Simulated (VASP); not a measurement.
# CaMg11F24 (a cell with a defect) (Sellaite) in VASP: notebook

Runs on CaMg11F24 (a cell with a defect) (Sellaite). Level: PBE. Tasks: single point.

Everything below comes from runs of VASP 6.6.1. Logs are shortened: lines on timing, memory, paths and dates and some standing lists are left out, and cuts for length are marked.

## 1. The crystal as given

The cell holds a defect, 36 atoms: a = 6.541 Å, b = 6.541 Å, c = 9.156 Å, α = 90.00°, β = 90.00°, γ = 90.00°.

## 2. Single point, PBE

File INCAR:

```
PREC = Accurate
ENCUT = 520
EDIFF = 1E-6
ISMEAR = -1
SIGMA = 0.01
LREAL = Auto
LASPH = T
NELM = 80
ALGO = Fast
ISIF = 2
LWAVE = F
LCHARG = T
GGA = PE
LELF = T
LVHAR = T
NBANDS = 124
```

File KPOINTS:

```
Automatic mesh
0
Gamma
  3 3 2
```

File POSCAR:

```
CaMg11F24
1.0
    4.6250000000      4.6250000000      0.0000000000
   -4.6250000000      4.6250000000      0.0000000000
    0.0000000000      0.0000000000      9.1560000000
Ca Mg F
1 11 24
Direct
    0.0000000000      0.0000000000      0.0000000000
    0.0000000000      0.0000000000      0.3402532032
    0.0000000000      0.0000000000      0.6597467968
    0.5000000000      0.5000000000      0.0000000000
    0.5000000000      0.5000000000      0.3345219456
    0.5000000000      0.5000000000      0.6654780544
    0.5000000000      0.0000000000      0.1709382878
    0.5000000000      0.0000000000      0.5000000000
    0.5000000000      0.0000000000      0.8290617122
    0.0000000000      0.5000000000      0.1716356318
    0.0000000000      0.5000000000      0.5000000000
    0.0000000000      0.5000000000      0.8283643682
    0.3202765647      0.0000000000      0.0000000000
    0.3027831120      0.0000000000      0.3348717093
    0.3027831120      0.0000000000      0.6651282907
    0.8057932103      0.5000000000      0.0000000000
    0.8001634555      0.5000000000      0.3365026376
    0.8001634555      0.5000000000      0.6634973624
    0.5000000000      0.3035595167      0.1673212637
    0.5000000000      0.3016039882      0.5000000000
    0.5000000000      0.3035595167      0.8326787363
    0.0000000000      0.7931411660      0.1864759252
    0.0000000000      0.8011493815      0.5000000000
    0.0000000000      0.7931411660      0.8135240748
    0.6797234353      0.0000000000      0.0000000000
    0.6972168880      0.0000000000      0.3348717093
    0.6972168880      0.0000000000      0.6651282907
    0.1942067897      0.5000000000      0.0000000000
    0.1998365445      0.5000000000      0.3365026376
    0.1998365445      0.5000000000      0.6634973624
    0.5000000000      0.6964404833      0.1673212637
    0.5000000000      0.6983960118      0.5000000000
    0.5000000000      0.6964404833      0.8326787363
    0.0000000000      0.2068588340      0.1864759252
    0.0000000000      0.1988506185      0.5000000000
    0.0000000000      0.2068588340      0.8135240748
```

Potentials or basis: VASP PAW PBE potentials, release 64 (Ca_sv, Mg, F).

Run with:

```bash
$ cat potpaw_PBE.64/Ca_sv/POTCAR potpaw_PBE.64/Mg/POTCAR potpaw_PBE.64/F/POTCAR > POTCAR
$ mpirun -np 1 vasp_std > vasp.out
```

OUTCAR:

```text
PREC = Accurate
   ENCUT = 520
   EDIFF = 1E-6
   ISMEAR = -1
   LREAL = Auto
   LASPH = T
   NELM = 80
   ISIF = 2
   GGA = PE

 ion  position               nearest neighbor table
   1  0.000  0.000  0.000-  13 2.09  25 2.09  24 2.18  22 2.18  34 2.18  36 2.18   2 3.12   3 3.12

   2  0.000  0.000  0.340-  22 1.95  34 1.95  23 1.96  35 1.96  14 1.98  26 1.98   3 2.93   1 3.12
                             8 3.58  11 3.58  11 3.58   8 3.58  10 3.62  10 3.62   7 3.62   7 3.62
   3  0.000  0.000  0.660-  24 1.95  36 1.95  35 1.96  23 1.96  15 1.98  27 1.98   2 2.93   1 3.12
                             8 3.58  11 3.58  11 3.58   8 3.58  12 3.62  12 3.62   9 3.62   9 3.62
   4  0.500  0.500  0.000-  19 2.00  21 2.00  31 2.00  33 2.00  16 2.00  28 2.00   5 3.06   6 3.06
                             7 3.63   9 3.63   7 3.63   9 3.63  10 3.63  12 3.63  10 3.63  12 3.63
   5  0.500  0.500  0.335-  17 1.96  29 1.96  20 1.99  32 1.99  31 2.00  19 2.00   6 3.03   4 3.06
                            10 3.59  10 3.59   7 3.60   7 3.60   8 3.60   8 3.60  11 3.60  11 3.60
   6  0.500  0.500  0.665-  18 1.96  30 1.96  20 1.99  32 1.99  21 2.00  33 2.00   5 3.03   4 3.06
                            12 3.59  12 3.59   9 3.60   9 3.60   8 3.60  11 3.60  11 3.60   8 3.60
   7  0.500  0.000  0.171-  13 1.96  25 1.96  14 1.98  26 1.98  19 1.99  31 1.99   8 3.01   9 3.13
                             5 3.60   5 3.60   2 3.62   2 3.62   4 3.63   4 3.63
   8  0.500  0.000  0.500-  20 1.97  32 1.97  14 1.99  26 1.99  27 1.99  15 1.99   7 3.01   9 3.01
                             2 3.58   3 3.58   2 3.58   3 3.58   5 3.60   6 3.60   5 3.60   6 3.60
   9  0.500  0.000  0.829-  13 1.96  25 1.96  15 1.98  27 1.98  21 1.99  33 1.99   8 3.01   7 3.13
                             6 3.60   6 3.60   3 3.62   3 3.62   4 3.63   4 3.63
  10  0.000  0.500  0.172-  22 1.92  34 1.92  29 2.00  17 2.00  16 2.02  28 2.02  11 3.01  12 3.14
                             5 3.59   5 3.59   2 3.62   2 3.62   4 3.63   4 3.63
  11  0.000  0.500  0.500-  23 1.97  35 1.97  17 1.99  29 1.99  30 1.99  18 1.99  10 3.01  12 3.01
                             2 3.58   3 3.58   2 3.58   3 3.58   5 3.60   6 3.60   5 3.60   6 3.60
  12  0.000  0.500  0.828-  24 1.92  36 1.92  30 2.00  18 2.00  16 2.02  28 2.02  11 3.01  10 3.14
                             6 3.59   6 3.59   3 3.62   3 3.62   4 3.63   4 3.63
  13  0.320  0.000  0.000-   7 1.96   9 1.96   1 2.09
  14  0.303  0.000  0.335-   7 1.98   2 1.98   8 1.99
  15  0.303  0.000  0.665-   9 1.98   3 1.98   8 1.99
  16  0.806  0.500  0.000-   4 2.00  10 2.02  12 2.02
  17  0.800  0.500  0.337-   5 1.96  11 1.99  10 2.00
  18  0.800  0.500  0.663-   6 1.96  11 1.99  12 2.00
[... 16 lines left out ...]
  35  0.000  0.199  0.500-   2 1.96   3 1.96  11 1.97
  36  0.000  0.207  0.814-  12 1.92   3 1.95   1 2.18

  LATTYP: Found a simple tetragonal cell.
 ALAT       =     6.5407377260
 C/A-ratio  =     1.3998420948

  Lattice vectors:

 A1 = (   4.6250000000,   4.6250000000,   0.0000000000)
 A2 = (  -4.6250000000,   4.6250000000,   0.0000000000)
 A3 = (   0.0000000000,   0.0000000000,   9.1560000000)

Analysis of symmetry for initial positions (statically):
=====================================================================
 Subroutine PRICEL returns:
 Original cell was already a primitive cell.

 Routine SETGRP: Setting up the symmetry group for a
 simple tetragonal supercell.

 Subroutine GETGRP returns: Found  8 space group operations
 (whereof  8 operations were pure point group operations)
 out of a pool of 16 trial point group operations.

The static configuration has the point symmetry D_2h.

Analysis of symmetry for dynamics (positions and initial velocities):
=====================================================================
 Subroutine PRICEL returns:
 Original cell was already a primitive cell.

 Routine SETGRP: Setting up the symmetry group for a
 simple tetragonal supercell.

 Subroutine GETGRP returns: Found  8 space group operations
 (whereof  8 operations were pure point group operations)
 out of a pool of 16 trial point group operations.

The dynamic configuration has the point symmetry D_2h.

 Subroutine INISYM returns: Found  8 space group operations
 (whereof  8 operations are pure point group operations),
 and found     1 'primitive' translations

----------------------------------------------------------------------------------------

                                     Primitive cell

  volume of cell :     391.7051

  direct lattice vectors                    reciprocal lattice vectors
     4.625000000  4.625000000  0.000000000     0.108108108  0.108108108  0.000000000
    -4.625000000  4.625000000  0.000000000    -0.108108108  0.108108108  0.000000000
     0.000000000  0.000000000  9.156000000     0.000000000  0.000000000  0.109217999

  length of vectors
     6.540737726  6.540737726  9.156000000     0.152887953  0.152887953  0.109217999

  position of ions in fractional coordinates (direct lattice)
     0.000000000  0.000000000  0.000000000
     0.000000000  0.000000000  0.340253203
     0.000000000  0.000000000  0.659746797
     0.500000000  0.500000000  0.000000000
     0.500000000  0.500000000  0.334521946
     0.500000000  0.500000000  0.665478054
[... 28 lines left out ...]
     0.000000000  0.198850619  0.500000000
     0.000000000  0.206858834  0.813524075

  ion indices of the primitive-cell ions
   primitive index   ion index
                 1           1
                 2           2
                 3           3
                 4           4
                 5           5
                 6           6
[... 28 lines left out ...]
                35          35
                36          36

----------------------------------------------------------------------------------------

 KPOINTS: Automatic mesh

Automatic generation of k-mesh.
 Grid dimensions read from file:
 generate k-points for:    3    3    2

 Generating k-lattice:

  Cartesian coordinates                     Fractional coordinates (reciprocal lattice)
     0.036036036  0.036036036  0.000000000     0.333333333  0.000000000  0.000000000
    -0.036036036  0.036036036  0.000000000     0.000000000  0.333333333  0.000000000
     0.000000000  0.000000000  0.054609000     0.000000000  0.000000000  0.500000000

  Length of vectors
     0.050962651  0.050962651  0.054609000

  Shift w.r.t. Gamma in fractional coordinates (k-lattice)
     0.000000000  0.000000000  0.000000000

 Subroutine IBZKPT returns following result:
 ===========================================

 Found      8 irreducible k-points:

 Following reciprocal coordinates:
            Coordinates               Weight
  0.000000  0.000000  0.000000      1.000000
  0.333333  0.000000  0.000000      2.000000
  0.000000  0.333333  0.000000      2.000000
  0.333333  0.333333  0.000000      4.000000
  0.000000  0.000000  0.500000      1.000000
  0.333333  0.000000  0.500000      2.000000
  0.000000  0.333333  0.500000      2.000000
  0.333333  0.333333  0.500000      4.000000
   k-points           NKPTS =      8   k-points in BZ     NKDIM =      8   number of bands    NBANDS=    124
   number of dos      NEDOS =    301   number of ions     NIONS =     36
   total plane-waves  NPLWV = 175000
   dimension x,y,z NGX =    50 NGY =   50 NGZ =   70
   dimension x,y,z NGXF=   100 NGYF=  100 NGZF=  140
   ions per type =               1  11  24
   NGX,Y,Z   is equivalent  to a cutoff of  12.71, 12.71, 12.71 a.u.
   NGXF,Y,Z  is equivalent  to a cutoff of  25.42, 25.42, 25.42 a.u.
 SYSTEM =  unknown system
   PREC   = accura    normal or accurate (medium, high low for compatibility)
   ISTART =      0    job   : 0-new  1-cont  2-samecut
   ICHARG =      2    charge: 1-file 2-atom 10-const
   ISPIN  =      1    spin polarized calculation?
   LNONCOLLINEAR =      F non collinear calculations
   LSORBIT =      F    spin-orbit coupling
   LASPH  =      T    aspherical Exc in radial PAW
   ENCUT  =  520.0 eV  38.22 Ry    6.18 a.u.  12.16 12.16 17.02*2*pi/ulx,y,z
   NELM   =     80;   NELMIN=  2; NELMDL= -5     # of ELM steps
   EDIFF  = 0.1E-05   stopping-criterion for ELM
   LREAL  =      T    real-space projection
   EDIFFG = 0.1E-04   stopping-criterion for IOM
   NSW    =      0    number of steps for IOM
   IBRION =     -1    ionic relax: 0-MD 1-quasi-New 2-CG
   NFREE  =      0    steps in history (QN), initial steepest desc. (CG)
   ISIF   =      2    stress and relaxation
   ISYM   =      2    0-nonsym 1-usesym 2-fastsym
   POTIM  = 0.5000    time-step for ionic-motion
   TEBEG  =    0.0;   TEEND  =   0.0 temperature during run
   PSTRESS=    0.0 pullay stress
   NELECT =     200.0000    total number of electrons
   NUPDOWN=      -1.0000    fix difference up-down
   EMIN   =  10.00;   EMAX   =-10.00  energy-range for DOS
   EFERMI =   0.00;   METHOD = LEGACY
   ISMEAR =    -1;   SIGMA  =   0.01  broadening in eV -4-tet -1-fermi 0-gaus
   EFERMI_NEDOS =   21; number of points for ismear=-14 and -15
   IALGO  =     68    algorithm
   IMIX   =      4    mixing-type and parameters
     AMIX     =   0.40;   BMIX     =  1.00
     AMIX_MAG =   1.60;   BMIX_MAG =  1.00
  volume/ion in A,a.u.               =      10.88        73.43
  Fermi-wavevector in a.u.,A,eV,Ry     =   1.308474  2.472657 23.294590  1.712104
  Thomas-Fermi vector in A             =   2.439138
   LORBIT       =      0    0 simple, 1 ext, 2 COOP (PROOUT), +10 PAW based schemes
   GGA     = PE    functional components
   LHFCALC =     F    Hartree Fock is set to
   AEXX    =    0.0000 exact exchange contribution
   IVDW    =     0    specifies the selected vdW correction
   LEPSILON=     F    determine dielectric tensor
   LRPA    =     F    only Hartree local field effects (RPA)
 non-spin polarized calculation
 RMM-DIIS sequential band-by-band and
  energy-cutoff  :      520.00
  volume of cell :      391.71
 maximum number of plane-waves:     10578
 NGX is ok and might be reduce to    50
   NGX = 25   NGY = 25   NGZ = 35

 number of electron     199.9999925 magnetization

 Free energy of the ion-electron system (eV)
  ---------------------------------------------------
  ext. energy  EPLUGINS =         0.00000000
  ---------------------------------------------------
  free energy    TOTEN  =      -189.47769298 eV

  energy without entropy =     -189.47769298  energy(sigma->0) =     -189.47769298

 E-fermi :  -0.7565     XC(G=0):  -9.8085

 val. band max:       -1.0750176331   @ k =   0.0000   0.0000   0.0000
 cond. band min:       6.1422406090   @ k =   0.0000   0.0000   0.0000
 fundamental gap:      7.2172582421
 Fermi energy:        -0.7565087451

 k-point     1 :       0.0000    0.0000    0.0000
  band No.  band energies     occupation
      1     -36.3755      2.00000
      2     -21.8491      2.00000
      3     -21.7154      2.00000
      4     -21.5622      2.00000
      5     -21.4559      2.00000
      6     -21.4018      2.00000
[... 104 lines left out ...]
    111      10.5141      0.00000
    112      11.1205      0.00000
[... 803 lines left out ...]
    111      10.2708      0.00000
    112      10.9892      0.00000
 [bands above 112 left out]

------------------------ aborting loop because EDIFF is reached ----------------------------------------

  FORCE on cell =-STRESS in cart. coord.  units (eV):
  Direction    XX          YY          ZZ          XY          YZ          ZX
  --------------------------------------------------------------------------------------
  -------------------------------------------------------------------------------------
  Total       18.0289235     18.0289235     20.3109200      1.7950911      0.0000000      0.0000000
  in kB       73.7430548     73.7430548     83.0770229      7.3423961      0.0000000      0.0000000
  external PRESSURE =      76.8543775 kB  Pullay stress =       0.0000000 kB

 VOLUME and BASIS-vectors are now :
 -----------------------------------------------------------------------------
  energy-cutoff  :      520.00
  volume of cell :      391.71
      direct lattice vectors                 reciprocal lattice vectors
     4.625000000  4.625000000  0.000000000     0.108108108  0.108108108  0.000000000
    -4.625000000  4.625000000  0.000000000    -0.108108108  0.108108108  0.000000000
     0.000000000  0.000000000  9.156000000     0.000000000  0.000000000  0.109217999

 POSITION                                       TOTAL-FORCE (eV/Angst)
 -----------------------------------------------------------------------------------
      0.00000      0.00000      0.00000         0.000000     -0.000000     -0.000000
      0.00000      0.00000      3.11536         0.000000     -0.000000      0.001619
      0.00000      0.00000      6.04064         0.000000     -0.000000     -0.001619
      0.00000      4.62500      0.00000         0.000000     -0.000000     -0.000000
      0.00000      4.62500      3.06288         0.000000     -0.000000      0.002061
      0.00000      4.62500      6.09312         0.000000     -0.000000     -0.002061
[... 28 lines left out ...]
     -0.91968      0.91968      4.57800        -0.000846      0.000846     -0.000000
     -0.95672      0.95672      7.44863        -0.029572      0.029572     -0.061445
 -----------------------------------------------------------------------------------
    total drift:                               -0.000000      0.000000      0.000000

  FREE ENERGIE OF THE ION-ELECTRON SYSTEM (eV)
  ---------------------------------------------------
  free  energy   TOTEN  =      -189.4776929756 eV

  energy  without entropy=     -189.4776929756  energy(sigma->0) =     -189.47769298
```

It took 8.3 min on 1 thread of Intel Xeon 6975P-C (Granite Rapids), shared host; peak memory 0.56 GiB.

What came out:

```
Free energy            : -189.4777 eV
Pressure               : 7.7 GPa
Largest force          : 0.104 eV/Å
Band gap on the k mesh : 7.22 eV, direct
```

Forces on the atoms (eV/Å):
```
Ca   0.000  0.000  0.000
Mg   0.000  0.000  0.002
Mg   0.000  0.000 -0.002
Mg   0.000  0.000  0.000
Mg   0.000  0.000  0.002
Mg   0.000  0.000 -0.002
Mg   0.000  0.000 -0.005
Mg   0.000  0.000  0.000
Mg   0.000  0.000  0.005
Mg   0.000  0.000  0.007
Mg   0.000  0.000  0.000
Mg   0.000  0.000 -0.007
F    0.073  0.073  0.000
F    0.002  0.002 -0.004
F    0.002  0.002  0.004
F   -0.002 -0.002  0.000
F    0.001  0.001 -0.001
F    0.001  0.001  0.001
F   -0.001  0.001  0.001
F    0.000  0.000  0.000
F   -0.001  0.001 -0.001
F    0.030 -0.030  0.061
F    0.001 -0.001  0.000
F    0.030 -0.030 -0.061
F   -0.073 -0.073  0.000
F   -0.002 -0.002 -0.004
F   -0.002 -0.002  0.004
F    0.002  0.002  0.000
F   -0.001 -0.001 -0.001
F   -0.001 -0.001  0.001
F    0.001 -0.001  0.001
F    0.000  0.000  0.000
F    0.001 -0.001 -0.001
F   -0.030  0.030  0.061
F   -0.001  0.001  0.000
F   -0.030  0.030 -0.061
```

(Continued in part 2 of 2.)
